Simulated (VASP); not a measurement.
**ScGa3: cell size against the level of theory**

Which functional gives the lattice of ScGa3 as experiment finds it, and is a dearer one worth its cost? The levels: PBEsol, LDA, PBE, r2SCAN and PBEsol + D3(BJ). The start is a cell from a database of measured crystal structures.

Calculated with VASP 6.6.1; PBEsol; plane waves and PAW (Sc_sv, Ga_d), in the first sound run; inputs show where later runs differ.

Experimental background.

For ScGa3, cubic AuCu3-type (crushed flux-grown crystals, traces of Ga flux), “Type-I superconductivity in ScGa3 and LuGa3 single crystals” (2012, arxiv:1205.6836) gives, by powder X-ray diffraction: lattice constant a (cubic lattice parameter a) 4.0919 Å [traces of residual Ga flux in the powder pattern; measurement temperature not stated].

Most raw output is cut from this account.

### Step 1. Starting point

Before any relaxation, the start is as follows. Symmetry: Pm-3m, No. 221, cubic system. Conventional cell: a = 4.095 Å, b = 4.095 Å, c = 4.095 Å, α = 90.00°, β = 90.00°, γ = 90.00°. Nearest to Sc lie 12 Ga at 2.90 Å. Nearest to Ga lie 4 Sc at 2.90 Å and 8 Ga at 2.90 Å. Farther neighbours are not listed.

### Step 2. Relaxation with PBEsol

Properties are meant for the cell that this level of theory prefers, so cell and atoms are relaxed first (ISIF = 3) until forces and stress are small; EDIFFG sets the threshold. PBEsol restores the gradient expansion of exchange and is tuned for the cells of solids.

File INCAR:

```
SYSTEM = ScGa3
PREC = Accurate
ENCUT = 520
EDIFF = 1E-06
NELM = 100
ISMEAR = -1
SIGMA = 0.05
LREAL = .FALSE.
ALGO = Normal
GGA = PS
NBANDS = 31
LASPH = .TRUE.
LORBIT = 11
LWAVE = .FALSE.
LCHARG = .FALSE.
KPAR = 2
IBRION = 2
NSW = 60
ISIF = 3
EDIFFG = -0.01
```

File POSCAR:

```
ScGa3
1.0
    4.0950000000      0.0000000000      0.0000000000
    0.0000000000      4.0950000000      0.0000000000
    0.0000000000      0.0000000000      4.0950000000
Sc Ga
1 3
Direct
    0.0000000000      0.0000000000      0.0000000000
    0.0000000000      0.5000000000      0.5000000000
    0.5000000000      0.0000000000      0.5000000000
    0.5000000000      0.5000000000      0.0000000000
```

File KPOINTS:

```
Automatic mesh
0
Gamma
6 6 6
0 0 0
```

PAW data sets: Sc_sv and Ga_d (PBE family, release 64).

Run with:

```bash
mpirun -np 2 vasp_std
```

The job ended after 23 s (2 MPI ranks of Intel Xeon 6975P-C (Granite Rapids), shared host; peak memory 0.36 GiB; 40 s of CPU time).

The k-mesh is coarse for a metal. The PAW data sets were made with PBE, which is usual practice but a small mismatch for other functionals. The run keeps the 48 symmetry operations of its start, so it cannot find a distortion of lower symmetry.

Relaxation path:

| step | energy less that of the first step (eV) | largest force (eV/Å) | pressure (GPa) | volume (Å³) |
| --- | --- | --- | --- | --- |
| 1 | 0.0000 | 0.0000 | -2.35 | 68.67 |
| 2 | -0.0147 | 0.0000 | 0.63 | 66.20 |
| 3 | -0.0155 | 0.0000 | -0.02 | 66.65 |

| conventional cell, symmetrised | before | after | change |
| --- | --- | --- | --- |
| a (Å) | 4.095 | 4.054 | -1.0 % |
| b (Å) | 4.095 | 4.054 | -1.0 % |
| c (Å) | 4.095 | 4.054 | -1.0 % |
| volume (Å³/atom) | 17.17 | 16.66 | -2.9 % |

Final coordinates:

```xyz
4
Lattice="4.0544 0.0000 0.0000 0.0000 4.0544 0.0000 0.0000 0.0000 4.0544" Properties=species:S:1:pos:R:3 pbc="T T T"
Sc    0.0000    0.0000    0.0000
Ga    0.0000    2.0272    2.0272
Ga    2.0272    0.0000    2.0272
Ga    2.0272    2.0272    0.0000
```

Numbers from this step:

| Property | Result |
| --- | --- |
| electrons | 50 |
| bands | 31 |
| irreducible k-points | 20 |
| symmetry operations | 48 |
| free energy (TOTEN) | -18.90 eV |
| energy at zero smearing | -18.90 eV |
| Fermi energy | 6.584 eV |
| pressure | -0.02244 GPa |
| metallic | yes |
| SCF cycles over all ionic steps | 29 |

It ends with forces that vanish by symmetry and a pressure of -0.02 GPa. The volume lies -2.9 % from that of the database's start, which holds the thermal and zero-point expansion of its experiment. The conventional cell has a = 4.054 Å.

### Step 3. Relaxation with LDA

This step: LDA; plane waves and PAW (Sc_sv, Ga_d) (VASP 6.6.1).

LDA, the lowest rung, knows the local density alone.

Changes to INCAR since step 2:

```diff
@@ -9,3 +9,3 @@
 ALGO = Normal
-GGA = PS
+GGA = CA
 NBANDS = 31
```

POSCAR is that of step 2.

KPOINTS is that of step 2.

Run with:

```bash
mpirun -np 2 vasp_std
```

It took 20 s on 2 MPI ranks; peak memory 0.33 GiB.

The PAW data sets were made with PBE, though LDA sets exist; this is a small mismatch.

The steps of the relaxation:

| step | energy less that of the first step (eV) | largest force (eV/Å) | pressure (GPa) | volume (Å³) |
| --- | --- | --- | --- | --- |
| 1 | 0.0000 | 0.0000 | -5.36 | 68.67 |
| 2 | -0.0749 | 0.0000 | 1.59 | 63.12 |
| 3 | -0.0802 | 0.0000 | 0.10 | 64.17 |

| conventional cell, symmetrised | before | after | change |
| --- | --- | --- | --- |
| a (Å) | 4.095 | 4.003 | -2.2 % |
| b (Å) | 4.095 | 4.003 | -2.2 % |
| c (Å) | 4.095 | 4.003 | -2.2 % |
| volume (Å³/atom) | 17.17 | 16.04 | -6.6 % |

The relaxed structure:

```xyz
4
Lattice="4.0034 0.0000 0.0000 0.0000 4.0034 0.0000 0.0000 0.0000 4.0034" Properties=species:S:1:pos:R:3 pbc="T T T"
Sc    0.0000    0.0000    0.0000
Ga    0.0000    2.0017    2.0017
Ga    2.0017    0.0000    2.0017
Ga    2.0017    2.0017    0.0000
```

Numbers from this step:

```yaml
free_energy_toten: -20.02 eV
energy_at_zero_smearing: -20.01 eV
fermi_energy: 6.754 eV
pressure: 0.09895 GPa
scf_cycles_over_all_ionic_steps: 32
```

It ends at 16.04 Å³/atom, -6.6 % from the start, with 0.10 GPa left. The conventional cell has a = 4.003 Å.

### Step 4. Relaxation with PBE

This step: PBE; plane waves and PAW (Sc_sv, Ga_d) (VASP 6.6.1).

PBE, the usual starting point, adds the gradient of the density.

Changes to INCAR since step 3:

```diff
@@ -9,3 +9,3 @@
 ALGO = Normal
-GGA = CA
+GGA = PE
 NBANDS = 31
```

POSCAR is that of step 3.

KPOINTS is that of step 3.

Run with:

```bash
mpirun -np 2 vasp_std
```

The job ended after 23 s (2 MPI ranks; peak memory 0.36 GiB; 41 s of CPU time).

Step by step:

| step | energy less that of the first step (eV) | largest force (eV/Å) | pressure (GPa) | volume (Å³) |
| --- | --- | --- | --- | --- |
| 1 | 0.0000 | 0.0000 | 1.77 | 68.67 |
| 2 | -0.0073 | 0.0000 | -0.47 | 70.57 |
| 3 | -0.0079 | 0.0000 | 0.05 | 70.14 |

| conventional cell, symmetrised | before | after | change |
| --- | --- | --- | --- |
| a (Å) | 4.095 | 4.124 | +0.7 % |
| b (Å) | 4.095 | 4.124 | +0.7 % |
| c (Å) | 4.095 | 4.124 | +0.7 % |
| volume (Å³/atom) | 17.17 | 17.54 | +2.1 % |

Final coordinates:

```xyz
4
Lattice="4.1241 0.0000 0.0000 0.0000 4.1241 0.0000 0.0000 0.0000 4.1241" Properties=species:S:1:pos:R:3 pbc="T T T"
Sc    0.0000    0.0000    0.0000
Ga    0.0000    2.0621    2.0621
Ga    2.0621    0.0000    2.0621
Ga    2.0621    2.0621    0.0000
```

It ends at 17.54 Å³/atom, +2.1 % from the start, with 0.05 GPa left. The conventional cell has a = 4.124 Å.

### Step 5. Relaxation with r2SCAN

This step: r2SCAN; plane waves and PAW (Sc_sv, Ga_d) (VASP 6.6.1).

r2SCAN adds the kinetic-energy density, costs more than a GGA and is run with LASPH.

Changes to INCAR since step 4:

```diff
@@ -9,5 +9,5 @@
 ALGO = Normal
-GGA = PE
+METAGGA = R2SCAN
+LASPH = .TRUE.
 NBANDS = 31
-LASPH = .TRUE.
 LORBIT = 11
```

POSCAR is that of step 4.

KPOINTS is that of step 4.

Run with:

```bash
mpirun -np 2 vasp_std
```

The job ended after 85 s (2 MPI ranks; peak memory 0.37 GiB).

The steps of the relaxation:

| step | energy less that of the first step (eV) | largest force (eV/Å) | pressure (GPa) | volume (Å³) |
| --- | --- | --- | --- | --- |
| 1 | 0.0000 | 0.0000 | -0.67 | 68.67 |
| 2 | -0.0013 | 0.0000 | 0.17 | 67.96 |
| 3 | -0.0013 | 0.0000 | 0.04 | 68.07 |

| conventional cell, symmetrised | before | after | change |
| --- | --- | --- | --- |
| a (Å) | 4.095 | 4.083 | -0.3 % |
| b (Å) | 4.095 | 4.083 | -0.3 % |
| c (Å) | 4.095 | 4.083 | -0.3 % |
| volume (Å³/atom) | 17.17 | 17.02 | -0.9 % |

The relaxed structure:

```xyz
4
Lattice="4.0831 0.0000 0.0000 0.0000 4.0831 0.0000 0.0000 0.0000 4.0831" Properties=species:S:1:pos:R:3 pbc="T T T"
Sc    0.0000    0.0000    0.0000
Ga    0.0000    2.0416    2.0416
Ga    2.0416    0.0000    2.0416
Ga    2.0416    2.0416    0.0000
```

It ends at 17.02 Å³/atom, -0.9 % from the start, with 0.04 GPa left. The conventional cell has a = 4.083 Å.

### Step 6. Relaxation with PBEsol + D3(BJ)

This step: PBEsol with D3(BJ); plane waves and PAW (Sc_sv, Ga_d) (VASP 6.6.1).

A dispersion term adds the long-range attraction that semilocal functionals lack. D3 with Becke-Johnson damping keeps a finite attraction at short range.

Changes to INCAR since step 5:

```diff
@@ -9,5 +9,6 @@
 ALGO = Normal
-METAGGA = R2SCAN
+GGA = PS
+IVDW = 12
+NBANDS = 31
 LASPH = .TRUE.
-NBANDS = 31
 LORBIT = 11
```

POSCAR is that of step 5.

KPOINTS is that of step 5.

Run with:

```bash
mpirun -np 2 vasp_std
```

It took 29 s on 2 MPI ranks; peak memory 0.38 GiB.

Dispersion corrections of this kind ignore metallic screening and tend to overbind metals.

It ends at 15.93 Å³/atom, -7.2 % from the start, with 0.03 GPa left. The conventional cell has a = 3.994 Å. Against plain PBEsol, the dispersion term moves a by -1.5 %.

### Step 7. The cells as a table

This step: relaxed cells at several levels; plane waves and PAW (VASP 6.6.1).

This step runs nothing: it gathers the runs above.

Lengths are those of the conventional cell; cost is the wall time of each run, as given at its step, times its ranks, without the set-up around it. Results by level, by row:

| level | volume (Å³/atom) | change from the start (%) | a (Å) | cost (core minutes) |
| --- | --- | --- | --- | --- |
| PBEsol | 16.66 | -2.9 | 4.054 | 0.767 |
| LDA | 16.04 | -6.6 | 4.003 | 0.667 |
| PBE | 17.54 | 2.1 | 4.124 | 0.767 |
| r2SCAN | 17.02 | -0.9 | 4.083 | 2.83 |
| PBEsol + D3(BJ) | 15.93 | -7.2 | 3.994 | 0.967 |

### Step 8. Summary of results

```json
{
  "volume, PBEsol": "16.66 Å³/atom",
  "volume, LDA": "16.04 Å³/atom",
  "volume, PBE": "17.54 Å³/atom",
  "volume, r2SCAN": "17.02 Å³/atom",
  "volume, PBEsol + D3(BJ)": "15.93 Å³/atom"
}
```

**Reading.** For ScGa3 the levels give volumes between 15.93 Å³/atom (PBEsol + D3(BJ)) and 17.54 Å³/atom (PBE), a spread of 10.1 %, while the cost of the finished runs spans a factor of 4.3. Within 1 % of experiment on every length: PBEsol, PBE and r2SCAN. The nearest, r2SCAN, took 3.7 times the core time of PBEsol and lowers the largest miss from 0.92 to 0.21 %. Thermal and zero-point expansion, often some tenths of a per cent in length, bear on this order: with the measured lengths lowered by an assumed 0.4 % the nearest is still r2SCAN. The costs hold the number of ionic steps as well as the price of the functional. Adding D3(BJ) to PBEsol changes the volume by -4.4 % (a by -1.5 %). Pairwise corrections of the D and TS kind ignore the screening in a metal, so they may overbind here. Within 0.02 Å all end in space group Pm-3m; the runs can't lower the symmetry of the start. The k-sampling is coarse for a metal, so the Fermi level, pressures and the shape of the cell carry errors. Each is a single relaxation on the plane waves of the start cell, so larger changes of volume carry a basis-set error that was not tested here.

Calculation against experiment:

```
              quantity  measured          PBEsol             LDA             PBE          r2SCAN  PBEsol + D3(BJ)
lattice constant a (Å)    4.0919  4.054 (-0.9 %)  4.003 (-2.2 %)  4.124 (+0.8 %)  4.083 (-0.2 %)   3.994 (-2.4 %)
```

Measured values from arxiv:1205.6836 (2012).

How well it matches: For the lattice constant a, of the levels listed nearest comes r2SCAN (-0.2 %, good agreement) and farthest PBEsol + D3(BJ) (-2.4 %, a clear miss). The grades are ours: good and fair within 0.7 and 1.5 % for the lattice constant a. For lattice constants the calculation has a static lattice, without zero-point motion or thermal expansion.

[Lines on the potential files, build, host, timing and source positions are cut from VASP's logs without a mark.]

[Logs are printed without paths, hosts, clocks, repeated set-up lines and the standing remarks that a program may print on its own settings, such as how far it seeks lower states.]

[Hosts, paths, dates, database ids (printed as entryN), source tags and the programs' standing remarks are cut or masked in the printed files.]

[A measured line is paired with the nearest computed mode of its activity, which favours agreement.]

[In band tables of VASP the shares of atoms and orbitals are scaled to a sum of 1 inside the atoms' spheres.]
